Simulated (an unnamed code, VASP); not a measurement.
**TiNCl: VASP beside the unnamed code**

One calculation is typed for both programs; each brings its own data sets and cutoff. How far apart do they land? The structure shown is the end of the VASP relaxation below.

Method: plane waves, with VASP 6.6.1 beside it; single point at PBEsol with D3(BJ) and band structure at PBEsol with D3(BJ), in the unnamed code.

## (1) Starting point

The cell holds 12 atoms: 4 Cl, 4 Ti and 4 N. Its edges and angles: a = 3.258 Å, b = 3.937 Å, c = 27.953 Å, α = 90.0°, β = 90.0°, γ = 90.0°. It derives from TiNCl. The (0 0 1) slab of TiNCl, cut from the database cell (so at first; earlier steps may have moved the atoms). Vacuum lies along c.

As a file:

```xyz
12
Lattice="3.2580 0.0000 0.0000 0.0000 3.9370 0.0000 0.0000 0.0000 27.9530" Properties=species:S:1:pos:R:3
Cl    0.0000    0.0000    7.5000
Cl    1.6290    1.9685   12.6500
Cl    0.0000    0.0000   15.0022
Cl    1.6290    1.9685   20.1166
Ti    1.6290    0.0000    9.2947
Ti    0.0000    1.9685   10.8553
Ti    1.6290    0.0000   16.7999
Ti    0.0000    1.9685   18.3106
N     1.6290    1.9685    9.6848
N     0.0000    0.0000   10.4651
N     1.6290    1.9685   17.1435
N     0.0000    0.0000   17.9653
```

## (2) VASP: relaxation, PBEsol with D3(BJ)

This run makes the geometry at which the two programs are then compared.

Lines of VASP's logs that name or quote its potential files are left out.

INCAR

```
SYSTEM = TiNCl
PREC = Normal
ENCUT = 400
EDIFF = 1E-05
NELM = 120
ISMEAR = 0
SIGMA = 0.05
LREAL = .FALSE.
ALGO = Fast
GGA = PS
IVDW = 12
NBANDS = 44
LORBIT = 11
LWAVE = .FALSE.
LCHARG = .FALSE.
KPAR = 2
IBRION = 2
NSW = 40
ISIF = 2
EDIFFG = -0.03
POTIM = 0.4
MAXMIX = 40
IDIPOL = 3
LDIPOL = .TRUE.
DIPOL = 0.5 0.5 0.5
```

POSCAR

```
TiNCl
1.0
    3.2580000000      0.0000000000      0.0000000000
    0.0000000000      3.9370000000      0.0000000000
    0.0000000000      0.0000000000     27.9529800000
Cl Ti N
4 4 4
Selective dynamics
Direct
    0.0000000000      0.0000000000      0.2683077100  F F F
    0.5000000000      0.5000000000      0.4525449500  F F F
    0.0000000000      0.0000000000      0.5474550500  T T T
    0.5000000000      0.5000000000      0.7316922900  T T T
    0.5000000000      0.0000000000      0.3325116000  F F F
    0.0000000000      0.5000000000      0.3883410600  F F F
    0.5000000000      0.0000000000      0.6116589400  T T T
    0.0000000000      0.5000000000      0.6674884000  T T T
    0.5000000000      0.5000000000      0.3464689600  F F F
    0.0000000000      0.0000000000      0.3743837000  F F F
    0.5000000000      0.5000000000      0.6256163000  T T T
    0.0000000000      0.0000000000      0.6535310400  T T T
```

KPOINTS

```
Automatic mesh
0
Gamma
5 4 1
0 0 0
```

The projector-augmented-wave data sets are Cl, Ti and N (PBE family, release 64).

The run is started by

```
$ mpirun -np 2 vasp_std
```

Numbers of over 12 decimals in the logs are rounded to 6 here.

Output:

```text
[banner, memory and clock lines left out]
running    2 mpi-ranks, on    1 nodes
 distrk:  each k-point on    1 cores,    2 groups
 distr:  one band on    1 cores,    1 groups

 POSCAR found type information on POSCAR ClTiN
 POSCAR found :  3 types and      12 ions
|                                                                             |
|               ----> ADVICE to this user running VASP <----                  |
|                                                                             |
|     You enforced a specific xc type in the INCAR file but a different       |
|     [... a line on the potential file left out ...]
|     I HOPE YOU KNOW WHAT YOU ARE DOING!                                     |
|                                                                             |

 LDA part: xc-table for (Slater+PW92), standard interpolation
 POSCAR, INCAR and KPOINTS ok, starting setup
 FFT: planning ... GRIDC
 FFT: planning ... GRID_SOFT
 FFT: planning ... GRID
 WAVECAR not read
 entering main loop
       N       E                     dE             d eps       ncg     rms          rms(c)
DAV:   1     0.632964058577E+03    0.63296E+03   -0.21014E+04   792   0.994E+02
DAV:   2     0.500125368779E+02   -0.58295E+03   -0.55294E+03   984   0.258E+02
DAV:   4    -0.121598072509E+03   -0.65981E+01   -0.65703E+01   984   0.351E+01
DAV:   5    -0.121788791281E+03   -0.19072E+00   -0.19067E+00  1036   0.687E+00    0.535E+01
RMM:   6    -0.973285029808E+02    0.24460E+02   -0.16891E+02   833   0.524E+01    0.139E+01
RMM:   7    -0.950358989154E+02    0.22926E+01   -0.31629E+01   792   0.358E+01    0.204E+01
RMM:   8    -0.941409921543E+02    0.89491E+00   -0.53921E+00   800   0.115E+01    0.511E+00
RMM:   9    -0.940936213294E+02    0.47371E-01   -0.24250E+00   806   0.528E+00    0.105E+00
RMM:  10    -0.941101148477E+02   -0.16494E-01   -0.34768E-01   827   0.259E+00    0.957E-01
RMM:  11    -0.941159330909E+02   -0.58182E-02   -0.91579E-02   817   0.120E+00    0.597E-01
RMM:  12    -0.941155274362E+02    0.40565E-03   -0.22416E-02   821   0.763E-01    0.196E-01
RMM:  13    -0.941160631397E+02   -0.53570E-03   -0.67845E-03   846   0.324E-01    0.213E-01
RMM:  14    -0.941164657129E+02   -0.40257E-03   -0.23955E-03   825   0.195E-01    0.116E-01
RMM:  15    -0.941164174543E+02    0.48259E-04   -0.76072E-04   795   0.135E-01    0.420E-02
RMM:  16    -0.941165569425E+02   -0.13949E-03   -0.70304E-04   779   0.869E-02    0.393E-02
RMM:  17    -0.941166356595E+02   -0.78717E-04   -0.77990E-05   692   0.528E-02    0.222E-02
RMM:  18    -0.941168084178E+02   -0.17276E-03   -0.71158E-05   719   0.337E-02    0.126E-02
RMM:  19    -0.941168578803E+02   -0.49462E-04   -0.31773E-05   614   0.198E-02    0.162E-02
RMM:  20    -0.941168867551E+02   -0.28875E-04   -0.65626E-06   502   0.116E-02    0.863E-03
RMM:  21    -0.941169194579E+02   -0.32703E-04   -0.71628E-06   507   0.903E-03    0.591E-03
RMM:  22    -0.941169240148E+02   -0.45569E-05   -0.42033E-06   490   0.788E-03
   1 F= -.96547808E+02 E0= -.96547808E+02  d E =-.965478E+02
[... from here on, the cycles between the ionic steps are left out ...]
   2 F= -.96554519E+02 E0= -.96554519E+02  d E =-.671134E-02
   3 F= -.96554530E+02 E0= -.96554530E+02  d E =-.672222E-02
  29 F= -.96578207E+02 E0= -.96578207E+02  d E =-.354194E-02
  30 F= -.96579652E+02 E0= -.96579652E+02  d E =-.498731E-02
  31 F= -.96579141E+02 E0= -.96579140E+02  d E =-.447535E-02
  32 F= -.96579996E+02 E0= -.96579996E+02  d E =-.533076E-02
  33 F= -.96579951E+02 E0= -.96579951E+02  d E =-.528541E-02
  34 F= -.96579974E+02 E0= -.96579974E+02  d E =-.530897E-02
  35 F= -.96580583E+02 E0= -.96580583E+02  d E =-.608542E-03
  36 F= -.96580995E+02 E0= -.96580995E+02  d E =-.102112E-02
  37 F= -.96581232E+02 E0= -.96581231E+02  d E =-.236296E-03
 trial-energy change:   -0.000236  1 .order   -0.000235   -0.000339   -0.000131
 step:   1.2532(harm=  1.2532)  dis= 0.00101  next Energy=   -96.581271 (dE=-0.276E-03)
 bond charge predicted
       N       E                     dE             d eps       ncg     rms          rms(c)
DAV:   1    -0.940945895248E+02    0.79419E-04   -0.19759E-02   792   0.576E-01    0.451E-02
RMM:   2    -0.940946201535E+02   -0.30629E-04   -0.37508E-04   709   0.942E-02    0.471E-02
RMM:   3    -0.940946094923E+02    0.10661E-04   -0.18115E-04   682   0.493E-02    0.384E-02
RMM:   4    -0.940946039046E+02    0.55877E-05   -0.25493E-05   504   0.254E-02
  38 F= -.96581268E+02 E0= -.96581268E+02  d E =-.272317E-03
 curvature:  -1.06 expect dE=-0.334E-04 dE for cont linesearch -0.112E-05
 trial: gam= 0.09230 g(F)=  0.315E-04 g(S)=  0.000E+00 ort =-0.281E-04 (trialstep = 0.867E+00)
 search vector abs. value=  0.326E-04
 reached required accuracy - stopping structural energy minimisation
```

Parts of OUTCAR (step 2):

```text
ion  position               nearest neighbor table
   1  0.000  0.000  0.268-   5 2.42   5 2.42
   2  0.500  0.500  0.453-   6 2.42   6 2.42
   3  0.000  0.000  0.547-   7 2.42   7 2.42
   4  0.500  0.500  0.732-   8 2.42   8 2.42
   5  0.500  0.000  0.333-  10 2.01  10 2.01   9 2.01   9 2.01   1 2.42   1 2.42   6 2.99   6 2.99
                             6 2.99   6 2.99
   6  0.000  0.500  0.388-   9 2.01   9 2.01  10 2.01  10 2.01   2 2.42   2 2.42   5 2.99   5 2.99
                             5 2.99   5 2.99
   7  0.500  0.000  0.612-  12 2.01  12 2.01  11 2.01  11 2.01   3 2.42   3 2.42   8 2.99   8 2.99
                             8 2.99   8 2.99
   8  0.000  0.500  0.667-  11 2.01  11 2.01  12 2.01  12 2.01   4 2.42   4 2.42   7 2.99   7 2.99
                             7 2.99   7 2.99
   9  0.500  0.500  0.346-   6 2.01   6 2.01   5 2.01   5 2.01
  10  0.000  0.000  0.374-   5 2.01   5 2.01   6 2.01   6 2.01
  11  0.500  0.500  0.626-   8 2.01   8 2.01   7 2.01   7 2.01
  12  0.000  0.000  0.654-   7 2.01   7 2.01   8 2.01   8 2.01

  LATTYP: Found a simple orthorhombic cell.
 ALAT       =     3.2580000000
 B/A-ratio  =     1.2084100675
 C/A-ratio  =     8.5797974217

 Subroutine GETGRP returns: Found  8 space group operations
 (whereof  4 operations were pure point group operations)

The static configuration has the point symmetry C_2v.
 The point group associated with its full space group is D_2h.

 Found      9 irreducible k-points:

   k-points           NKPTS =      9   k-points in BZ     NKDIM =      9   number of bands    NBANDS=     44

   dimension x,y,z NGX =    16 NGY =   20 NGZ =  140
   dimension x,y,z NGXF=    32 NGYF=   40 NGZF=  280

   ENCUT  =  400.0 eV  29.40 Ry    5.42 a.u.   5.31  6.42 45.58*2*pi/ulx,y,z

   NELECT =      64.0000    total number of electrons

 k-points in reciprocal lattice and weights: Automatic mesh
   0.00000000  0.00000000  0.00000000       0.050
   0.20000000  0.00000000  0.00000000       0.100
   0.40000000  0.00000000  0.00000000       0.100
   0.00000000  0.25000000  0.00000000       0.100
   0.20000000  0.25000000  0.00000000       0.200
   0.40000000  0.25000000  0.00000000       0.200
   0.00000000  0.50000000  0.00000000       0.050
   0.20000000  0.50000000  0.00000000       0.100
   0.40000000  0.50000000  0.00000000       0.100

 Edisp (eV)   -2.48655

 dipolmoment           0.000000      0.000000      0.001475 electrons x Angstroem

 average (electrostatic) potential at core
       1 -96.9732       2 -97.0065       3 -97.0090       4 -96.9522       5 -31.7252
       6 -31.7218       7 -31.7530       8 -31.7644       9 -69.6801      10 -69.6812
      11 -69.7820      12 -69.7801

 E-fermi :  -1.5397

 k-point     1 :       0.0000    0.0000    0.0000
  band No.  band energies     occupation
    ...
     28      -3.5453      2.00000
     29      -2.7012      2.00000
     30      -2.5799      2.00000
     31      -1.7767      2.00000
     32      -1.6981      1.99999
     33      -1.3813      0.00001
     34      -1.2525      0.00000
     35      -0.1760      0.00000
     36      -0.1462      0.00000
     37       0.1113      0.00000
    ...

 k-point     2 :       0.2000    0.0000    0.0000
  band No.  band energies     occupation
    ...
     28      -3.3904      2.00000
     29      -3.3175      2.00000
     30      -3.0791      2.00000
     31      -2.9992      2.00000
     32      -2.9020      2.00000
     33      -0.3962      0.00000
     34      -0.2662      0.00000
     35       0.1154      0.00000
     36       0.1890      0.00000
     37       0.2004      0.00000
    ...

 k-point     3 :       0.4000    0.0000    0.0000
  band No.  band energies     occupation
    ...
     28      -3.3932      2.00000
     29      -3.1488      2.00000
     30      -3.1255      2.00000
     31      -3.0679      2.00000
     32      -3.0469      2.00000
     33      -0.0503      0.00000
     34       0.0297      0.00000
     35       0.1224      0.00000
     36       0.1398      0.00000
     37       0.2234      0.00000
    ...

 Edisp (eV)   -2.48666

  Total      -5.29227    -3.61742    -2.35153     0.00000     0.00000     0.00000
  in kB     -23.64876   -16.16462   -10.50790     0.00000     0.00000     0.00000
  external pressure =      -16.77 kB  Pullay stress =        0.00 kB

  energy-cutoff  :      400.00
  volume of cell :      358.55
      direct lattice vectors                 reciprocal lattice vectors
     3.258000000  0.000000000  0.000000000     0.306936771  0.000000000  0.000000000
     0.000000000  3.937000000  0.000000000     0.000000000  0.254000508  0.000000000
     0.000000000  0.000000000 27.952980000     0.000000000  0.000000000  0.035774361

 POSITION                                       TOTAL-FORCE (eV/Angst)
 -----------------------------------------------------------------------------------
      0.00000      0.00000      7.50000         0.000000      0.000000     -0.098132
      1.62900      1.96850     12.64998         0.000000      0.000000      0.023861
      0.00000      0.00000     15.00221         0.000000      0.000000     -0.009851
      1.62900      1.96850     20.11659         0.000000      0.000000      0.006642
      1.62900      0.00000      9.29469         0.000000      0.000000      0.442063
      0.00000      1.96850     10.85529         0.000000      0.000000     -0.366668
      1.62900      0.00000     16.79993         0.000000      0.000000     -0.021384
      0.00000      1.96850     18.31056         0.000000      0.000000     -0.000575
      1.62900      1.96850      9.68484         0.000000      0.000000     -0.089986
      0.00000      0.00000     10.46514         0.000000      0.000000      0.093696
      1.62900      1.96850     17.14352         0.000000      0.000000      0.007896
      0.00000      0.00000     17.96529         0.000000      0.000000      0.012439
 -----------------------------------------------------------------------------------
    total drift:                                0.000000      0.000000      0.006854

  FREE ENERGIE OF THE ION-ELECTRON SYSTEM (eV)
  ---------------------------------------------------
  free  energy   TOTEN  =       -96.5812675787 eV

  energy  without entropy=      -96.5812674548  energy(sigma->0) =      -96.58126752

 reached required accuracy - stopping structural energy minimisation

 vacuum level on the upper side and lower side of the slab         4.252         4.225

 total charge
# of ion       s       p       d       tot
------------------------------------------
    1        1.595   3.501   0.000   5.096
    2        1.597   3.498   0.000   5.094
    3        1.597   3.497   0.000   5.093
    4        1.595   3.497   0.000   5.092
    5        0.522   0.944   2.684   4.149
    6        0.522   0.943   2.686   4.151
    7        0.527   0.959   2.707   4.192
    8        0.525   0.955   2.701   4.181
    9        1.286   2.400   0.000   3.686
   10        1.286   2.400   0.000   3.686
   11        1.288   2.402   0.000   3.690
   12        1.288   2.402   0.000   3.690
--------------------------------------------------
tot         13.626  27.398  10.778  51.802

[... 3 further parts left out ...]
```

This run has no spin polarisation, so a moment on Ti, if there is one, isn't seen. The data set Ti keeps the semicore shell frozen, which is cheaper and a little less accurate. The run keeps the 4 symmetry operations of its start, so it cannot find a distortion of lower symmetry.

(Part 1 of 3 ends here.)

[Lines on the potential files, build, host, timing and source positions are cut from VASP's logs without a mark.]

[Logs are printed without paths, hosts, clocks, repeated set-up lines and the standing remarks that a program may print on its own settings, such as how far it seeks lower states.]

[Hosts, paths, dates, database ids (printed as entryN), source tags and the programs' standing remarks are cut or masked in the printed files.]
